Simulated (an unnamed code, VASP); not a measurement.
# AlAs in two plane-wave programs, part 2 of 2

One calculation is typed for both programs; each brings its own data sets. How far apart do they land? The cell is taken from a series of runs on this material, whose earlier steps may have relaxed, scaled, displaced or heated it; both programs get it as it stands.

VASP 6.6.1 and the unnamed code.

So far: Set-up; VASP: zone-centre phonons, PBE.

### Step 3. The unnamed code: zone-centre phonons, PBE

Level of this step: the unnamed code beside VASP: Kohn-Sham DFT, plane waves, PBE (unnamed code).

The unnamed code runs on its PAW soft_1 files.

The same cell, functional and mesh now go to the unnamed code, which takes its cutoff from its data sets.

input.yaml

```yaml
crystal:
  lattice:
    - [0.0, 2.7780987024, 2.9428739026]
    - [2.7780987024, 0.0, 2.9428739026]
    - [2.7780987024, 2.7780987024, 0.0]
  atoms:
    - { symbol: Al, position: [0.0, 0.0, 0.0] }
    - { symbol: As, position: [0.75, 0.75, 0.75] }
kpoints:
  mp_grid: { grid: [12, 12, 12] }
hamiltonian:
  xc: pbe
  pseudopotentials: { kind: paw, paw: { folder: soft_1 } }
scf:
  occupations: { method: fixed }
output:
  eigenvalues: true
phonons:
  method: dfpt
  dielectric: true
  rigid_motions: translations
```

Started as:

```bash
$ dft run input.yaml --threads 4 --pin off --max-ram 10240MiB --backend cpu --events-out ev --progress --plain --runs-dir out
```

Numbers of over 12 decimals in the logs are rounded to 6 here.

Log:

```text
Engine: dft, x86_64-unknown-linux-gnu
Pseudopotentials: kind: paw
Pseudopotential: Al, paw, valence charge 3, recommended cutoff 420 eV (normal), soft_1/Al.paw
Pseudopotential: As, paw, valence charge 15, recommended cutoff 420 eV (normal), soft_1/As.paw
Functional definition: PBE
  parameter kappa = 0.804
  parameter beta = 0.066725
  exchange = pbe_x(kappa = kappa, mu = beta*pi^2/3)
  correlation = pbe_c(beta = beta)
Crystal: 2 atoms, lattice volume = 45.425 Å³
Basis set: ecut = 420 eV, 901 PW (Γ), exchange–correlation on 60×60×60 points (8 copies of the dense FFT grid, shifted against one another)
Bands: 13, of which v1, the nominal top of the filled ones, is band 9 counted from 1 (8 counted from 0)
Symmetry: 8 space group operations
k-points: 868 of 1728 (irreducible under 1 space group operation, time reversal used)
Non-local potential: Al, projectors of the file, l = 0: 2, l = 1: 2, l = 2: 1
Non-local potential: As, projectors of the file, l = 0: 2, l = 1: 2, l = 2: 3, l = 3: 1
PAW form: soft (Blöchl's): semilocal exchange-correlation on the pseudo side does not see the compensation charge
PAW one-centre angular grid: Al, 110 points (default); XC on 64 Gauss nodes
PAW one-centre angular grid: As, 590 points (default); XC on 64 Gauss nodes
Initial density: superposition of atomic densities (chi_scale 0.1, normalization cell, long waves kept (reshape's long-wave potential 0.00 eV rms))
Initial wavefunctions: pseudopotential atomic-orbital guess
Functional: x = pbe(κ = 0.804, μ = 0.219515), c = pbe(β = 0.066725)
SCF iter   1: F=—  HF=-5394.723406 eV  |F-HF|=—  |Δ(HF+E_count)|=         —  Δρ=3.64e-2  dr2=6.76e-1  ethr=3.10e-3  ⟨swp⟩=4.5  Hψ=57895  notcnv=0  defer=1492
preconditioner: auto → none  [insulator: Δε(μ)=1.624 eV  Ē_g=10.078 eV  n_scr=14 (ndim 8)  ℏωp=15.6 eV  f_vac=0.000  ε∞_Penn≈3.4]
SCF iter   2: F=—  HF=-5394.606022 eV  |F-HF|=—  |Δ(HF+E_count)|=   1.17e-1  Δρ=1.67e-2  dr2=9.36e-2  ethr=3.10e-3  ⟨swp⟩=2.1  Hψ=20366  notcnv=0  defer=1624
SCF iter   3: F=—  HF=-5394.597050 eV  |F-HF|=—  |Δ(HF+E_count)|=   8.97e-3  Δρ=4.24e-3  dr2=9.41e-3  ethr=5.20e-4  ⟨swp⟩=3.0  Hψ=20831  notcnv=0  defer=1651
SCF iter   4: F=—  HF=-5394.594305 eV  |F-HF|=—  |Δ(HF+E_count)|=   2.75e-3  Δρ=8.21e-4  dr2=1.60e-4  ethr=5.23e-5  ⟨swp⟩=2.0  Hψ=20836  notcnv=0  defer=1735
SCF iter   5: F=—  HF=-5394.594352 eV  |F-HF|=—  |Δ(HF+E_count)|=   4.73e-5  Δρ=1.98e-4  dr2=7.09e-6  ethr=8.90e-7  ⟨swp⟩=2.2  Hψ=15376  notcnv=0  defer=1735
SCF iter   6: F=—  HF=-5394.594359 eV  |F-HF|=—  |Δ(HF+E_count)|=   6.07e-6  Δρ=2.31e-5  dr2=1.23e-7  ethr=3.94e-8  ⟨swp⟩=2.0  Hψ=13837  notcnv=0
SCF iter   7: F=—  HF=-5394.594359 eV  |F-HF|=—  |Δ(HF+E_count)|=   2.77e-7  Δρ=1.58e-6  dr2=1.30e-9  ethr=6.85e-10  ⟨swp⟩=2.0  Hψ=19096  notcnv=0
SCF iter   8: F=-5394.594359 eV  HF=-5394.594359 eV  |F-HF|=1.27e-11  |Δ(HF+E_count)|=   1.41e-9  Δρ=1.58e-7  dr2=1.03e-11  ethr=1.00e-12  ⟨swp⟩=8.0  Hψ=68389  notcnv=0
SCF 1 converged in 8 iterations: F = -5394.594359 eV  dr2 = 1.03e-11
  greatest PAW one-centre occupation: 0.999 electrons in one spin orbital (limit 2), on the As atom at site 1 (counted from 0), in its partial waves of l = 2
NSCF: frozen V_eff on 3 k-points
DFPT response loops at Γ: preconditioner auto → none (the input reference at scf.mixing.eps_inf says where Resta's filter doesn't serve); β = 0.50; Broyden in place of MSR1
── the response to a field inside a basis, on 12×12×12 k-points: an SCF that follows is theirs, and a resumed run solves both again ──
Bands: 10, of which v1, the nominal top of the filled ones, is band 9 counted from 1 (8 counted from 0)
k-points: 468 of 1728 (irreducible under 2 space group operations, time reversal used)
Initial density: handed on by an earlier stage of this run
Initial wavefunctions: pseudopotential atomic-orbital guess (no wavefunctions were taken with the density)
Eigensolver: Dense (468 Hₖ)
SCF iter   1: F=—  HF=-5394.593245 eV  |F-HF|=—  |Δ(HF+E_count)|=         —  Δρ=6.39e-5  dr2=6.79e-7  ethr=1.00e-1
preconditioner: auto → none  [insulator: Δε(μ)=1.341 eV  Ē_g=7.683 eV  n_scr=14 (ndim 8)  ℏωp=15.6 eV  f_vac=0.003  ε∞_Penn≈5.1]
SCF iter   2: F=—  HF=-5394.593246 eV  |F-HF|=—  |Δ(HF+E_count)|=   8.83e-7  Δρ=3.56e-5  dr2=2.35e-7  ethr=3.77e-9
SCF iter   3: F=-5394.593246 eV  HF=-5394.593246 eV  |F-HF|=6.90e-9  |Δ(HF+E_count)|=   4.00e-7  Δρ=7.92e-6  dr2=2.17e-8  ethr=1.31e-9
SCF 1 converged in 3 iterations: F = -5394.593246 eV  dr2 = 2.17e-8
DFPT response loops at Γ: mixed as the last ones told, above
WARN: field response: ε∞ stands inside a basis, on 12×12×12 points; the force constants stand on the 12×12×12 k-mesh, whose period is 13.33 times the interband length at k = (0.0000, 0.0000, 0.0000), direct gap 1.908 eV, under 14: take them and everything formed from them as unconverged, and compare with a denser kpoints.mp_grid
SCF converged after 8 iterations
Free energy (F): -5394.594359 eV
Harris-Foulkes:  -5394.594359 eV  (|F-HF|=1.27e-11)
Internal energy: -5394.594359 eV  (E = F + TS)
E sigma→0 (E₀):  -5394.594359 eV
Fermi energy:    6.200577 eV
--- Per-component energies (eV) ---
  E_band       = -271.241691
  E_kinetic    = 120.880418
  E_local      = -2380.654423  (includes V_loc(G=0)·N_el)
  E_nonlocal   = -383.163103
  E_hartree    = 1295.419456
  E_xc         = -108.324057
  E_vxc        = -103.220617  (∫ρ·V_xc dr)
  E_paw        = -2482.972524  (= ΣΔE_a)
  E_vpaw       = -115.923064  (= ΣTr[D̂ρ^β])
  E_aug_tail   = -0.000008  (compensation charges beyond the density's cutoff)
  E_ewald      = -1455.780118
  E_smearing   = -0.000000  (= −TS)
  E_closure    = 0.000000  (closes the sum)
  Σ components = -5394.594359   (vs F -5394.594359, Δ=0.00e0)
--- Band table (eV; the first three rows and the last of 868) ---
  k-point 0: bands = [... 5 lower, -5.7553, 5.8902, 6.2006, 6.2006, 8.1082, 10.3807, 10.3807, 10.4690]
  k-point 1: bands = [... 5 lower, -5.6869, 5.2917, 5.9280, 6.1372, 8.6405, 10.4282, 10.5196, 10.6584]
  k-point 2: bands = [... 5 lower, -5.4880, 4.0009, 5.6936, 5.9825, 8.8928, 10.7699, 10.8458, 11.3360]
  k-point 867: bands = [... 5 lower, -4.3417, 0.5476, 5.0354, 5.5202, 8.1605, 10.6508, 11.0230, 13.8756]
--- Phonons (Γ-DFPT): 4 representative perturbations + reference, on 868 of 1728 k-points (Σ response iterations 12) ---
  k mesh reduced under 1 symmetry operation, with k and −k counted as one. Each operation leaves every solved perturbation unchanged. A smaller set is not considered because the run solves the response to a homogeneous field
  ASR residual: 8.434e-5 → 0.000e0 eV/Å²; symmetrization residual: 4.288e-6 eV/Å²
  ASR residual per site (eV/Å²): 3.28e-5 8.43e-5
  Γ frequencies (cm⁻¹): 0.00 0.00 0.00 355.12 355.12 361.73
  ε∞ (high-frequency dielectric tensor):
        9.262900     0.000000     0.000000
        0.000000     9.262900     0.000000
        0.000000     0.000000     9.611456
  ε⁰ (static dielectric tensor: ions relaxed, cell fixed):
       11.103219     0.000000     0.000000
        0.000000    11.103219    -0.000000
        0.000000    -0.000000    11.863734
  ε⁰ − ε∞ (ionic part):
        1.840319    -0.000000     0.000000
       -0.000000     1.840319    -0.000000
        0.000000    -0.000000     2.252278
  softest optical mode at Γ: 355.12 cm⁻¹; the repairs (sum rule, projections) moved no ω² at Γ by more than (0.77 cm⁻¹)²
  Born effective charges Z* (e; rows j = field, columns β = displacement):
    site 0:
         2.06162   -0.00000    0.00000
         0.00000    2.06162   -0.00000
         0.00000   -0.00000    2.32313
    site 1:
        -2.06162    0.00000   -0.00000
         0.00000   -2.06162    0.00000
        -0.00000    0.00000   -2.32313
  Z* charge neutrality: 1.196e-3 e pre-enforcement
  solved inside a basis spanned on kpoints, on 12×12×12 k-points, its susceptibility summed on 16×16×16: ε∞ is read to err by 2.8e-2, Z* by 1.7e-2 e (field_mesh: kpoints solves on kpoints); Z* is corrected for what the basis lacks
  optical modes at Γ without the LO–TO term, one row a degenerate level:
      ω (cm⁻¹)  modes    IR ((D/Å)²/amu)
        355.12      2             9.8860
        361.73      1             6.2766
  optical modes at Γ + LO–TO along q̂ = [1.0000, 0.0000, 0.0000]:
      ω (cm⁻¹)  modes    IR ((D/Å)²/amu)
        355.12      1             4.9430
        361.73      1             6.2766
        388.80      1             4.9430
  optical modes at Γ + LO–TO along q̂ = [0.0000, 1.0000, 0.0000]:
      ω (cm⁻¹)  modes    IR ((D/Å)²/amu)
        355.12      1             4.9430
        361.73      1             6.2766
        388.80      1             4.9430
  optical modes at Γ + LO–TO along q̂ = [0.0000, 0.0000, 1.0000]:
      ω (cm⁻¹)  modes    IR ((D/Å)²/amu)
        355.12      2             9.8860
        401.88      1             6.2766
```

It took 100 s on 4 threads of Intel Xeon Platinum 8375C at 2.90GHz (Ice Lake), shared host; peak memory 2 GiB.

The column dr2 measures how far the density is from self-consistency, as an energy; F and HF (Harris–Foulkes) agree once it is small.

### Step 4. Comparison

Known differences besides the potentials themselves: fixed occupations in the unnamed code, narrow Gaussian smearing in VASP; VASP's response is taken on the typed mesh, the unnamed code refines its own for the field response alone; the data sets hold 18 valence electrons in the unnamed code (on its PAW soft_1 files) and 8 in VASP; the cutoff is 420 eV in the unnamed code and 500 eV in VASP. Total energies have different zeros and are not compared.

Compared:

```csv
quantity,unnamed code,VASP,difference
ε∞ xx,9.26,9.34,-0.80 %
ε∞ yy,9.26,9.34,-0.80 %
ε∞ zz,9.61,9.67,-0.59 %
Born charge of Al1 (mean of the diagonal) (e),2.15,2.13,+0.02
Born charge of As2 (mean of the diagonal) (e),-2.15,-2.13,-0.02
optical mode 1 to 2 (cm⁻¹),355.1,356.6,-0.41 %
optical mode 3 (cm⁻¹),361.7,363.3,-0.43 %
```

Modes are paired by rising frequency, not by their patterns, so a pair may set unlike modes beside each other; they are those without the splitting of longitudinal modes.

### Step 5. Results

```json
{
 "r.m.s. difference of the optical zone-centre modes, each program's sorted by frequency (zone-centre phonons, PBE)": "1.5 cm⁻¹",
 "difference in ε∞ xx (zone-centre phonons, PBE)": "-0.8 %"
}
```

**Reading.** The r.m.s. difference of the optical zone-centre modes, each program's sorted by frequency is 1.5 cm⁻¹ (zone-centre phonons, PBE). The data sets hold unlike numbers of valence electrons (18 in the unnamed code and 8 in VASP), so part of the differences may come from the potentials. Among the rows given in per cent, the largest difference of the zone-centre phonons, PBE pair is in ε∞ xx, -0.8 %. How closely two codes agree says nothing of how well the functional describes the real material.

[Lines on the potential files, build, host, timing and source positions are cut from VASP's logs without a mark.]

[Logs are printed without paths, hosts, clocks, repeated set-up lines and the standing remarks that a program may print on its own settings, such as how far it seeks lower states.]

[Hosts, paths, dates, database ids (printed as entryN), source tags and the programs' standing remarks are cut or masked in the printed files.]

[VASP runs that did not converge can be left out without a line of their own.]
